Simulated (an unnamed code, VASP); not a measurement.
# Cross-check of ThSiO4 (I4_1/amd) between VASP and the unnamed code

Aim: how closely do two programs agree when they are given the same cell, functional and k mesh? Of the first pair: The structure shown is the start of the unnamed-code relaxation below; VASP solves that cell, so the two are compared at the walk's first step.

Calculated with the unnamed code; plane waves, with VASP 6.6.1 beside it; PBE.

## (1) The starting structure

The cell holds 192 atoms: 32 Th, 32 Si and 128 O. Cell: a = 14.296 Å, b = 14.296 Å, c = 12.618 Å, α = 90.0°, β = 90.0°, γ = 90.0°. It derives from ThSiO4 (I4_1/amd), repeated 2×2×2. As first built, before any earlier steps moved the atoms or strained the cell (in the runner's words): ThSiO4, space group I4_1/amd, measured structure (Crystallography Open Database), 2 x 2 x 2 conventional cells; every coordinate displaced by a Gaussian of 0.02 A.

## (2) the unnamed code: relaxation, PBE

Unnamed-code runs on norm-conserving files, of PseudoDojo where its log says so.

The two programs are compared at the cell with which this relaxation starts, whose forces are those of its first step.

The input, input.yaml:

```yaml
crystal:
  lattice:
    - [14.296, 0.0, 0.0]
    - [0.0, 14.296, 0.0]
    - [0.0, 0.0, 12.618]
  atoms:
    - { symbol: Th, position: [0.99881, 0.99907, 0.99982] }
    - { symbol: Th, position: [0.25091, 0.25302, 0.24893] }
    - { symbol: Th, position: [0.99675, 0.25131, 0.12433] }
    - { symbol: Th, position: [0.24968, 0.00046, 0.37092] }
    - { symbol: Si, position: [0.99834, 0.9983, 0.25198] }
    - { symbol: Si, position: [0.24929, 0.24959, 0.99888] }
    - { symbol: Si, position: [0.99829, 0.25024, 0.37286] }
    - { symbol: Si, position: [0.25058, 0.00017, 0.12332] }
    - { symbol: O, position: [2.0e-05, 0.08327, 0.17811] }
    - { symbol: O, position: [0.24897, 0.16532, 0.42975] }
    - { symbol: O, position: [0.41344, 0.24834, 0.3034] }
    - { symbol: O, position: [0.33468, 0.00172, 0.05631] }
    - { symbol: O, position: [0.24927, 0.08528, 0.19495] }
    - { symbol: O, position: [0.00048, 0.16705, 0.44507] }
    - { symbol: O, position: [0.33594, 0.24979, 0.0689] }
    - { symbol: O, position: [0.41321, 0.00186, 0.32375] }
    - { symbol: O, position: [0.08266, 0.00122, 0.32357] }
    - { symbol: O, position: [0.16595, 0.24925, 0.07154] }
    - { symbol: O, position: [0.1652, 0.99948, 0.0521] }
    - { symbol: O, position: [0.08361, 0.24972, 0.30327] }
    - { symbol: O, position: [0.25109, 0.3379, 0.42854] }
    - { symbol: O, position: [0.0014, 0.41654, 0.17859] }
    - { symbol: O, position: [0.00128, 0.33415, 0.4461] }
    - { symbol: O, position: [0.2499, 0.41544, 0.19344] }
    - { symbol: Th, position: [0.99993, 0.9988, 0.50288] }
    - { symbol: Th, position: [0.25103, 0.24817, 0.7506] }
    - { symbol: Th, position: [0.99815, 0.24984, 0.62353] }
    - { symbol: Th, position: [0.2491, 0.0003, 0.8772] }
    - { symbol: Si, position: [0.00051, 0.9991, 0.75111] }
    - { symbol: Si, position: [0.25018, 0.24911, 0.50032] }
[... 156 atom lines left out ...]
    - { symbol: O, position: [0.66687, 0.50022, 0.55523] }
    - { symbol: O, position: [0.58309, 0.75002, 0.80466] }
    - { symbol: O, position: [0.75102, 0.83414, 0.93053] }
    - { symbol: O, position: [0.49991, 0.91573, 0.67647] }
    - { symbol: O, position: [0.49692, 0.83602, 0.9487] }
    - { symbol: O, position: [0.74794, 0.91678, 0.69818] }
kpoints:
  mp_grid: { grid: [1, 1, 1] }
hamiltonian:
  xc: pbe
  pseudopotentials: { kind: nc, accuracy: standard }
scf:
  occupations: { method: fixed }
output:
  forces: true
relax:
  f_tol: 0.03
  max_steps: 60
```

The run is started by

```
$ dft run input.yaml --threads 16 --pin off --max-ram 31232MiB --backend cpu --events-out ev --progress --plain --runs-dir out
```

Numbers of over 12 decimals in the logs are rounded to 6 here.

What it wrote:

```text
Engine: dft, aarch64-unknown-linux-gnu
Pseudopotentials: kind: nc
Pseudopotential: Th, nc, valence charge 22, recommended cutoff 950 eV (normal), Th.nc.paw
Pseudopotential: Si, nc, valence charge 4, recommended cutoff 489.804952 eV (normal), Si.nc.paw (PseudoDojo's, or run here from an input of PseudoDojo's; its table is named by hamiltonian.pseudopotentials.accuracy)
Pseudopotential: O, nc, valence charge 6, recommended cutoff 1142.878222 eV (normal), O.nc.paw (PseudoDojo's, or run here from an input of PseudoDojo's; its table is named by hamiltonian.pseudopotentials.accuracy)
Functional definition: PBE
  parameter kappa = 0.804
  parameter beta = 0.066725
  exchange = pbe_x(kappa = kappa, mu = beta*pi^2/3)
  correlation = pbe_c(beta = beta)
Crystal: 192 atoms, lattice volume = 2578.812 Å³
Basis set: ecut = 1142.878222 eV, 226349 PW (Γ), exchange–correlation on 320×320×288 points (8 copies of the dense FFT grid, shifted against one another)
Bands: 992, of which v1, the nominal top of the filled ones, is band 800 counted from 1 (799 counted from 0)
Symmetry: 1 space group operations
Space group: P1 (ITA 1), of the structure as read, at distance tolerance 1.4e-4 Å
k-points: 1
Non-local potential: Th, projectors of the file, l = 0: 2, l = 1: 2, l = 2: 2, l = 3: 2
Non-local potential: Si, projectors of the file, l = 0: 2, l = 1: 2, l = 2: 2
Non-local potential: O, projectors of the file, l = 0: 2, l = 1: 2, l = 2: 1
Initial density: superposition of atomic densities (chi_scale 0.1, normalization cell, long waves kept (reshape's long-wave potential 0.06 eV rms))
Initial wavefunctions: pseudopotential atomic-orbital guess
Functional: x = pbe(κ = 0.804, μ = 0.219515), c = pbe(β = 0.066725)
SCF iter   1: F=—  HF=-212751.274747 eV  |F-HF|=—  |Δ(HF+E_count)|=         —  Δρ=1.11e-1  dr2=5.67e2  ethr=3.10e-3  ⟨swp⟩=5.0  Hψ=3738  notcnv=0  defer=158
preconditioner: auto → Resta (q_TF=auto, 2.520 Å⁻¹)  ε∞=8.2  [insulator: Δε(μ)=0.571 eV  Ē_g=9.481 eV  n_scr=686 (ndim 8)  ℏωp=25.5 eV  f_vac=0.000  ε∞_Penn≈8.2]
SCF iter   2: F=—  HF=-212652.878269 eV  |F-HF|=—  |Δ(HF+E_count)|=    9.84e1  Δρ=5.63e-2  dr2=8.56e1  ethr=3.10e-3  ⟨swp⟩=7.0  Hψ=2477  notcnv=0  defer=175
SCF iter   3: F=—  HF=-212631.934135 eV  |F-HF|=—  |Δ(HF+E_count)|=    2.09e1  Δρ=2.58e-2  dr2=1.88e1  ethr=3.10e-3  ⟨swp⟩=3.0  Hψ=1707  notcnv=0  defer=179
SCF iter   4: F=—  HF=-212629.051032 eV  |F-HF|=—  |Δ(HF+E_count)|=    2.88e0  Δρ=1.07e-2  dr2=4.26e0  ethr=1.18e-3  ⟨swp⟩=4.0  Hψ=943  notcnv=0  defer=179
SCF iter   5: F=—  HF=-212628.975556 eV  |F-HF|=—  |Δ(HF+E_count)|=   7.55e-2  Δρ=2.94e-3  dr2=2.01e-1  ethr=2.66e-4  ⟨swp⟩=5.0  Hψ=1472  notcnv=0  defer=188
SCF iter   6: F=—  HF=-212629.118783 eV  |F-HF|=—  |Δ(HF+E_count)|=   1.43e-1  Δρ=1.18e-3  dr2=2.34e-2  ethr=1.26e-5  ⟨swp⟩=5.0  Hψ=1627  notcnv=0  defer=190
SCF iter   7: F=—  HF=-212629.126020 eV  |F-HF|=—  |Δ(HF+E_count)|=   7.24e-3  Δρ=5.27e-4  dr2=5.40e-3  ethr=1.46e-6  ⟨swp⟩=2.0  Hψ=1429  notcnv=0  defer=190
SCF iter   8: F=—  HF=-212629.132653 eV  |F-HF|=—  |Δ(HF+E_count)|=   6.63e-3  Δρ=1.87e-4  dr2=1.02e-3  ethr=3.37e-7  ⟨swp⟩=2.0  Hψ=1600  notcnv=0  defer=190
SCF iter   9: F=—  HF=-212629.133157 eV  |F-HF|=—  |Δ(HF+E_count)|=   5.04e-4  Δρ=4.23e-5  dr2=3.05e-5  ethr=6.40e-8  ⟨swp⟩=2.0  Hψ=1457  notcnv=0  defer=190
SCF iter  10: F=-212629.133195 eV  HF=-212629.133202 eV  |F-HF|=7.00e-6  |Δ(HF+E_count)|=   4.58e-5  Δρ=2.55e-5  dr2=1.33e-5  ethr=1.41e-9  ⟨swp⟩=7.0  Hψ=4234  notcnv=0
SCF 1 converged in 10 iterations: F = -212629.133195 eV  dr2 = 1.33e-5
relax step   1: F+E_penalty+E_count = -212629.13319544 eV  Δ(F+E_penalty+E_count) = +0.000e0 eV  max|allowed force component| = 1.003e1 eV/Å  Δτ_max = 0.0000 Å  (10 SCF iters, dr2 threshold 2.25e-5 eV, accepted)
Initial density: handed on by an earlier stage of this run
Initial wavefunctions: those handed on with the density
iter 1 solved again at ethr=1.03e-3 eV; its pass at ethr=3.10e-3 eV (dr2=1.65e1 eV) is discarded
SCF iter   1: F=—  HF=-212683.637041 eV  |F-HF|=—  |Δ(HF+E_count)|=         —  Δρ=2.30e-2  dr2=1.70e1  ethr=1.03e-3  ⟨swp⟩=3.0  Hψ=3908  notcnv=0  defer=186
preconditioner: auto → Resta (q_TF=auto, 2.520 Å⁻¹)  ε∞=5.3  [insulator: Δε(μ)=3.476 eV  Ē_g=12.281 eV  n_scr=686 (ndim 8)  ℏωp=25.5 eV  f_vac=0.075  ε∞_Penn≈5.3]
SCF iter   2: F=—  HF=-212679.297403 eV  |F-HF|=—  |Δ(HF+E_count)|=    4.34e0  Δρ=1.10e-2  dr2=3.24e0  ethr=1.03e-3  ⟨swp⟩=4.0  Hψ=1125  notcnv=0  defer=189
SCF iter   3: F=—  HF=-212678.613062 eV  |F-HF|=—  |Δ(HF+E_count)|=   6.84e-1  Δρ=3.54e-3  dr2=2.23e-1  ethr=2.03e-4  ⟨swp⟩=6.0  Hψ=1651  notcnv=0  defer=190
SCF iter   4: F=—  HF=-212678.592212 eV  |F-HF|=—  |Δ(HF+E_count)|=   2.08e-2  Δρ=1.06e-3  dr2=3.60e-2  ethr=1.39e-5  ⟨swp⟩=5.0  Hψ=1630  notcnv=0  defer=190
[...]
- { symbol: O, position: [0.999662, 0.661493, 0.958069] }
    - { symbol: O, position: [0.338286, 0.750135, 0.583071] }
    - { symbol: O, position: [0.411139, 0.500145, 0.833065] }
    - { symbol: O, position: [0.088351, 0.500146, 0.833077] }
    - { symbol: O, position: [0.161081, 0.750093, 0.583081] }
    - { symbol: O, position: [0.161133, 0.500122, 0.542006] }
    - { symbol: O, position: [0.088301, 0.750086, 0.792004] }
    - { symbol: O, position: [0.249699, 0.838715, 0.916997] }
    - { symbol: O, position: [-0.000171379, 0.911501, 0.667000] }
    - { symbol: O, position: [0.999715, 0.838700, 0.958084] }
    - { symbol: O, position: [0.249815, 0.911515, 0.708079] }
    - { symbol: Th, position: [0.499854, 0.000199691, 1.000028] }
    - { symbol: Th, position: [0.749839, 0.250121, 0.250031] }
    - { symbol: Th, position: [0.499845, 0.250201, 0.125029] }
    - { symbol: Th, position: [0.749824, 0.000127863, 0.375040] }
    - { symbol: Si, position: [0.499818, 0.000197379, 0.250030] }
    - { symbol: Si, position: [0.749842, 0.250130, 3.07206689589638e-5] }
    - { symbol: Si, position: [0.499839, 0.250189, 0.375032] }
    - { symbol: Si, position: [0.749844, 0.000127059, 0.125038] }
    - { symbol: O, position: [0.499823, 0.088802, 0.166993] }
    - { symbol: O, position: [0.749835, 0.161527, 0.416988] }
    - { symbol: O, position: [0.911231, 0.250110, 0.292003] }
    - { symbol: O, position: [0.838451, 1.000071, 0.042004] }
    - { symbol: O, position: [0.749889, 0.088727, 0.208080] }
    - { symbol: O, position: [0.499841, 0.161588, 0.458073] }
    - { symbol: O, position: [0.838447, 0.250154, 0.083072] }
    - { symbol: O, position: [0.911219, 7.751090661500508e-5, 0.333079] }
    - { symbol: O, position: [0.588419, 0.000199534, 0.333079] }
    - { symbol: O, position: [0.661242, 0.250094, 0.083073] }
    - { symbol: O, position: [0.661245, 1.000187, 0.041993] }
    - { symbol: O, position: [0.588442, 0.250187, 0.291991] }
    - { symbol: O, position: [0.749815, 0.338733, 0.416990] }
[...]
- { symbol: Th, position: [0.499821, 0.000190641, 0.500028] }
    - { symbol: Th, position: [0.749859, 0.250128, 0.750026] }
    - { symbol: Th, position: [0.499856, 0.250178, 0.625032] }
    - { symbol: Th, position: [0.749856, 1.000131, 0.875038] }
    - { symbol: Si, position: [0.499848, 1.000178, 0.750033] }
    - { symbol: Si, position: [0.749844, 0.250129, 0.500030] }
    - { symbol: Si, position: [0.499864, 0.250196, 0.875033] }
    - { symbol: Si, position: [0.749824, 1.000126, 0.625036] }
[...]
- { symbol: Th, position: [0.499733, 0.500202, 1.000034] }
    - { symbol: Th, position: [0.749662, 0.750126, 0.250043] }
    - { symbol: Th, position: [0.499670, 0.750204, 0.125036] }
    - { symbol: Th, position: [0.749732, 0.500127, 0.375028] }
    - { symbol: Si, position: [0.499729, 0.500194, 0.250030] }
    - { symbol: Si, position: [0.749677, 0.750127, 1.000037] }
    - { symbol: Si, position: [0.499671, 0.750188, 0.375036] }
    - { symbol: Si, position: [0.749730, 0.500127, 0.125032] }
[...]
- { symbol: Th, position: [0.499738, 0.500188, 0.500033] }
    - { symbol: Th, position: [0.749680, 0.750127, 0.750034] }
    - { symbol: Th, position: [0.499684, 0.750189, 0.625032] }
    - { symbol: Th, position: [0.749730, 0.500133, 0.875029] }
    - { symbol: Si, position: [0.499748, 0.500178, 0.750031] }
    - { symbol: Si, position: [0.749686, 0.750129, 0.500036] }
    - { symbol: Si, position: [0.499693, 0.750191, 0.875033] }
    - { symbol: Si, position: [0.749747, 0.500134, 0.625027] }
[...]
- { symbol: O, position: [0.588348, 0.500217, 0.833073] }
    - { symbol: O, position: [0.661088, 0.750138, 0.583085] }
    - { symbol: O, position: [0.661144, 0.500141, 0.541987] }
    - { symbol: O, position: [0.588293, 0.750163, 0.791991] }
    - { symbol: O, position: [0.749683, 0.838730, 0.917001] }
    - { symbol: O, position: [0.499833, 0.911568, 0.667002] }
    - { symbol: O, position: [0.499726, 0.838791, 0.958076] }
    - { symbol: O, position: [0.749800, 0.911526, 0.708083] }
```

Run time: 9.1 min. Hardware: 16 threads of Arm Neoverse V1, shared host; peak memory 19 GiB.

In the SCF lines HF is the Harris–Foulkes energy and dr2 the Hartree energy of the density residual, in eV; the loop may stop once dr2 is under the threshold and the program's other checks hold. Hψ counts applications of the Hamiltonian.

## (3) VASP: single point, PBE, start cell, pair 1

The same cell, functional and mesh now go to VASP, with its own data sets.

Lines of VASP's logs that name or quote its potential files are left out.

The input, INCAR:

```
SYSTEM = ThSiO4
PREC = Accurate
ENCUT = 520
EDIFF = 1E-06
NELM = 200
ISMEAR = 0
SIGMA = 0.01
LREAL = Auto
ALGO = Normal
GGA = PE
NBANDS = 774
LASPH = .TRUE.
LORBIT = 11
LWAVE = .FALSE.
LCHARG = .FALSE.
ISIF = 2
GGA_COMPAT = .FALSE.
EFERMI = MIDGAP
LMAXMIX = 6
```

The input, POSCAR:

```
ThSiO4
1.0
   14.2960000000      0.0000000000      0.0000000000
    0.0000000000     14.2960000000      0.0000000000
    0.0000000000      0.0000000000     12.6180000000
Th Si O
32 32 128
Direct
    0.9988108562      0.9990696698      0.9998177207
    0.2509093453      0.2530218243      0.2489300999
    0.9967473419      0.2513080582      0.1243303218
    0.2496782317      0.0004616676      0.3709224917
    0.9999300504      0.9987968663      0.5028768426
    0.2510282597      0.2481673195      0.7506023142
    0.9981533296      0.2498391158      0.6235298780
    0.2490976497      0.0003007834      0.8771992392
    0.0006994964      0.4990976497      0.0020526232
    0.2490906547      0.7524692222      0.2470518307
    0.0008673755      0.7514199776      0.1247582818
    0.2495103525      0.5005665921      0.3753130449
    0.9979224958      0.5005805820      0.4954588683
    0.2515179071      0.7502797985      0.7503962593
    0.9990486849      0.7512101287      0.6269535584
    0.2465374930      0.4999790151      0.8772626407
    0.4977686066      0.0011331841      0.9988508480
    0.7485730274      0.2480973699      0.2487636709
    0.5018676553      0.2490696698      0.1231890949
    0.7509583100      0.0001818691      0.3723014741
    0.4989017907      0.0014689424      0.4996433666
    0.7479924454      0.2512381086      0.7510936757
    0.4984191382      0.2504266928      0.6234110002
    0.7476566872      0.9971180750      0.8761689650
    0.5001189144      0.4969711807      0.9990014265
    0.7499020705      0.7508813654      0.2501664289
    0.5012101287      0.7516228316      0.1251307656
    0.7510912143      0.5009233352      0.3733872246
    0.5009303302      0.5012800783      0.5033682042
    0.7472369894      0.7496712367      0.7505706134
[... 156 atom lines left out ...]
    0.6668718523      0.5002168439      0.5552306229
    0.5830931729      0.7500209849      0.8046600095
    0.7510212647      0.8341424175      0.9305278174
    0.4999090655      0.9157316732      0.6764701220
    0.4969222160      0.8360170677      0.9487002695
    0.7479434807      0.9167809177      0.6981772072
```

The input, KPOINTS:

```
Automatic mesh
0
Gamma
1 1 1
0 0 0
```

PAW data sets: Th, Si and O (PBE family, release 64).

The run is started by

```
$ export OMP_NUM_THREADS=3
$ mpirun -np 1 vasp_gam
```

What it wrote:

```text
[banner, memory and clock lines left out]
running    1 mpi-ranks, on    1 nodes
[...]
Offloading initialized ...    1 GPUs detected
[...]
LDA part: xc-table for (Slater+PW92), standard interpolation
 POSCAR, INCAR and KPOINTS ok, starting setup
[...]
entering main loop
       N       E                     dE             d eps       ncg     rms          rms(c)
DAV:   1     0.195484947142E+05    0.19548E+05   -0.69795E+05  1548   0.172E+03
DAV:   2     0.284746481674E+04   -0.16701E+05   -0.15888E+05  1738   0.454E+02
DAV:   3    -0.158982824176E+04   -0.44373E+04   -0.43567E+04  1844   0.200E+02
DAV:   4    -0.193715810913E+04   -0.34733E+03   -0.34461E+03  1848   0.698E+01
[...]
DAV:  23    -0.161971993953E+04    0.15804E-04   -0.40414E-05  2088   0.889E-03    0.815E-02
DAV:  24    -0.161971993781E+04    0.17158E-05   -0.17330E-05  2232   0.520E-03    0.273E-02
DAV:  25    -0.161971993861E+04   -0.80092E-06   -0.15237E-06  1128   0.176E-03
   1 F= -.16197199E+04 E0= -.16197199E+04  d E =0.000000E+00
```

From OUTCAR (step 3):

```text
  FREE ENERGIE OF THE ION-ELECTRON SYSTEM (eV)
  ---------------------------------------------------
  free  energy   TOTEN  =     -1619.7199386107 eV

  energy  without entropy=    -1619.7199386107  energy(sigma->0) =    -1619.71993861
```

The run ends at a pressure of 20.15 GPa, with forces up to 13 eV/Å.

[end of part 1 of 2]

[Lines on the potential files, build, host, timing and source positions are cut from VASP's logs without a mark.]

[Logs are printed without paths, hosts, clocks, repeated set-up lines and the standing remarks that a program may print on its own settings, such as how far it seeks lower states.]

[Hosts, paths, dates, database ids (printed as entryN), source tags and the programs' standing remarks are cut or masked in the printed files.]

[VASP runs that did not converge can be left out without a line of their own.]
